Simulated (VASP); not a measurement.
# Lattice of P2W across functionals and dispersion corrections, part 3 of 3

Aim: relax P2W at several levels and hold each cell against experiment. The start is a cell from a database of measured crystal structures.

VASP 6.6.1, plane waves and PAW; the level of theory is named at each step.

Still holding for the runs below: The k-mesh is coarse for a metal.

So far. Step 3 (Relaxation with LDA): It ends at 14.37 Å³/atom, -1.9 % from the start, with -0.01 GPa left. The conventional cell has a = 3.141, b = 11.100 and c = 4.944 Å. Step 4 (Relaxation with PBE): It ends at 14.85 Å³/atom, +1.5 % from the start, with 0.02 GPa left. The conventional cell has a = 3.185, b = 11.200 and c = 4.997 Å.

### Step 5. Relaxation with r2SCAN (continued)

Level of this step: r2SCAN; plane waves and PAW (P, W) (VASP).

Relaxation path:

```csv
step,energy less that of the first step (eV),largest force (eV/Å),pressure (GPa),volume (Å³)
1,0.0000,0.2217,0.62,87.83
2,-0.0043,0.1271,-0.77,88.55
3,-0.0045,0.1136,-0.54,88.42
4,-0.0056,0.0481,0.58,88.10
5,-0.0060,0.0510,0.21,88.21
6,-0.0063,0.0335,-0.08,88.35
7,-0.0064,0.0221,-0.02,88.32
8,-0.0064,0.0077,0.01,88.31
```

```csv
"conventional cell, symmetrised",before,after,change
a (Å),3.165,3.179,+0.5 %
b (Å),11.160,11.150,-0.1 %
c (Å),4.973,4.982,+0.2 %
volume (Å³/atom),14.64,14.72,+0.6 %
```

The atoms that moved most (Å, as changes of fractional coordinates times the final cell):

```csv
atom,dx,dy,dz,length
P3,0.000,0.017,0.002,0.017
P4,0.000,-0.017,0.002,0.017
P1,0.000,0.009,0.002,0.009
P2,0.000,-0.009,0.002,0.009
```

Final coordinates:

```
P W
1.0
     3.17943    0.00000    0.00000
     0.00000    0.00000    4.98227
     1.58972   -5.57510    0.00000
P W
4 2
Direct
  0.43068 0.11719 0.13864
  0.56932 0.61719 0.86136
  0.29951 0.80069 0.40098
  0.70049 0.30069 0.59902
  0.09323 0.99912 0.81354
  0.90677 0.49912 0.18646
```

It ends at 14.72 Å³/atom, +0.6 % from the start, with 0.01 GPa left. The conventional cell has a = 3.179, b = 11.150 and c = 4.982 Å.

### Step 6. Relaxation with PBEsol + D3(BJ)

This step: PBEsol with D3(BJ); plane waves and PAW (P, W) (VASP 6.6.1).

A dispersion term adds the long-range attraction that semilocal functionals lack. D3 with Becke-Johnson damping keeps a finite attraction at short range.

The input, INCAR:

```
SYSTEM = P2W
PREC = Accurate
ENCUT = 520
EDIFF = 1E-06
NELM = 100
ISMEAR = -1
SIGMA = 0.05
LREAL = .FALSE.
ALGO = Normal
GGA = PS
IVDW = 12
NBANDS = 22
LASPH = .TRUE.
LORBIT = 11
LWAVE = .FALSE.
LCHARG = .FALSE.
KPAR = 2
IBRION = 2
NSW = 60
ISIF = 3
EDIFFG = -0.01
```

The input, POSCAR:

```
P2W
1.0
    3.1649000000      0.0000000000      0.0000000000
    0.0000000000      0.0000000000      4.9732000000
    1.5824500000     -5.5799500000      0.0000000000
P W
4 2
Direct
    0.4299000000      0.1167000000      0.1402000000
    0.5701000000      0.6167000000      0.8598000000
    0.2980000000      0.8003000000      0.4040000000
    0.7020000000      0.3003000000      0.5960000000
    0.0931400000      0.0000000000      0.8137200000
    0.9068600000      0.5000000000      0.1862800000
```

The input, KPOINTS:

```
Automatic mesh
0
Gamma
7 5 7
0 0 0
```

PAW data sets: P and W (PBE family, release 64).

The run is started by

```
> mpirun -np 2 vasp_std
```

What it wrote:

```text
[banner, memory and clock lines left out]
running    2 mpi-ranks, on    1 nodes
[...]
[... a notice as in an earlier step ...]

 LDA part: xc-table for (Slater+PW92), standard interpolation
 POSCAR, INCAR and KPOINTS ok, starting setup
[...]
entering main loop
       N       E                     dE             d eps       ncg     rms          rms(c)
[... 14 cycles as in an earlier step ...]
   1 F= -.56761390E+02 E0= -.56755950E+02  d E =-.567614E+02
[... from here on, the cycles between the ionic steps are left out ...]
   2 F= -.56495920E+02 E0= -.56490574E+02  d E =0.265470E+00
   3 F= -.56845770E+02 E0= -.56840400E+02  d E =-.843794E-01
   4 F= -.56845820E+02 E0= -.56840451E+02  d E =-.844299E-01
   5 F= -.56852861E+02 E0= -.56847176E+02  d E =-.704132E-02
   6 F= -.56853226E+02 E0= -.56847456E+02  d E =-.740560E-02
   7 F= -.56855575E+02 E0= -.56849629E+02  d E =-.234904E-02
   8 F= -.56855575E+02 E0= -.56849630E+02  d E =-.234914E-02
   9 F= -.56855842E+02 E0= -.56849861E+02  d E =-.267141E-03
  10 F= -.56855842E+02 E0= -.56849861E+02  d E =-.267318E-03
  11 F= -.56855857E+02 E0= -.56849886E+02  d E =-.149300E-04
  12 F= -.56855861E+02 E0= -.56849887E+02  d E =-.190840E-04
[...]
reached required accuracy - stopping structural energy minimisation
```

Elapsed: 3.9 min, on 2 MPI ranks of AMD EPYC 7R43, shared host; peak memory 0.49 GiB.

Parts of OUTCAR (step 6):

```text
 Edisp (eV)   -3.22859

 Edisp (eV)   -3.22917

  Total      -0.01914    -0.05194    -0.02788     0.00000     0.00000     0.00000
  in kB      -0.36352    -0.98653    -0.52962     0.00000     0.00000     0.00000
  external pressure =       -0.63 kB  Pullay stress =        0.00 kB

 POSITION                                       TOTAL-FORCE (eV/Angst)
 -----------------------------------------------------------------------------------
      1.55755     -0.78558      0.56991         0.000000     -0.002712      0.004559
      3.11509     -4.74262      3.01902        -0.000000      0.002712      0.004559
      1.55755     -2.25970      3.91484         0.000000     -0.000133     -0.003671
      3.11509     -3.26850      1.46573         0.000000      0.000133     -0.003671
      1.55755     -4.50126      0.00693         0.000000      0.001359     -0.000887
      3.11509     -1.02694      2.45604         0.000000     -0.001359     -0.000887
 -----------------------------------------------------------------------------------
    total drift:                               -0.000000      0.000000     -0.000160

  FREE ENERGIE OF THE ION-ELECTRON SYSTEM (eV)
  ---------------------------------------------------
  free  energy   TOTEN  =       -56.8558611073 eV

  energy  without entropy=      -56.8439127386  energy(sigma->0) =      -56.84988692

[... 2 parts as in an earlier step ...]

[... 2 further parts left out ...]
[key lines of the parts left out:]
E-fermi :   9.6600
```

It ends at 14.06 Å³/atom, -4.0 % from the start, with -0.06 GPa left. The conventional cell has a = 3.115, b = 11.056 and c = 4.898 Å. Against plain PBEsol, the dispersion term moves a by -1.1 %, b by -0.7 % and c by -1.1 %.

### Step 7. The cells as a table

This step: relaxed cells at several levels; plane waves and PAW (VASP 6.6.1).

No new run; the numbers come from the runs before.

Lengths are those of the conventional cell; cost is the wall time of each run, as given at its step, times its ranks, without the set-up around it. Results by level, by row:

```csv
level,volume (Å³/atom),change from the start (%),a (Å),b (Å),c (Å),cost (core minutes)
PBEsol,14.46,-1.2,3.149,11.13,4.952,5.9
LDA,14.37,-1.9,3.141,11.1,4.944,6.57
PBE,14.85,1.5,3.185,11.2,4.997,6.47
r2SCAN,14.72,0.6,3.179,11.15,4.982,24.7
PBEsol + D3(BJ),14.06,-4,3.115,11.06,4.898,7.77
```

### Step 8. Results

```
volume, PBEsol          : 14.46 Å³/atom
volume, LDA             : 14.37 Å³/atom
volume, PBE             : 14.85 Å³/atom
volume, r2SCAN          : 14.72 Å³/atom
volume, PBEsol + D3(BJ) : 14.06 Å³/atom
```

**Reading.** For P2W the levels give volumes between 14.06 Å³/atom (PBEsol + D3(BJ)) and 14.85 Å³/atom (PBE), a spread of 5.7 %, while the cost of the finished runs spans a factor of 4.2. Against the volume of the start, a cell from experiment, r2SCAN comes nearest (+0.6 %) and PBEsol + D3(BJ) lies farthest (-4.0 %); thermal expansion is in that cell alone. Within 2 % of it: PBEsol, LDA, PBE and r2SCAN. The costs hold the number of ionic steps as well as the price of the functional. Against the listed lengths the levels give a from -1.6 % to +0.6 %, b from -0.9 % to +0.4 % and c from -1.5 % to +0.5 %. Adding D3(BJ) to PBEsol changes the volume by -2.8 % (a by -1.1 %, b by -0.7 % and c by -1.1 %). Within 0.02 Å all end in space group Cmc2_1; the runs can't lower the symmetry of the start. The k-sampling is coarse for a metal, so the Fermi level, pressures and the shape of the cell carry errors. Spin-orbit coupling is left out. Each is a single relaxation on the plane waves of the start cell, so larger changes of volume carry a basis-set error that was not tested here. Zero-point and thermal expansion are not included.

[Lines on the potential files, build, host, timing and source positions are cut from VASP's logs without a mark.]

[Logs are printed without paths, hosts, clocks, repeated set-up lines and the standing remarks that a program may print on its own settings, such as how far it seeks lower states.]

[Hosts, paths, dates, database ids (printed as entryN), source tags and the programs' standing remarks are cut or masked in the printed files.]

[A measured line is paired with the nearest computed mode of its activity, which favours agreement.]

[In band tables of VASP the shares of atoms and orbitals are scaled to a sum of 1 inside the atoms' spheres.]
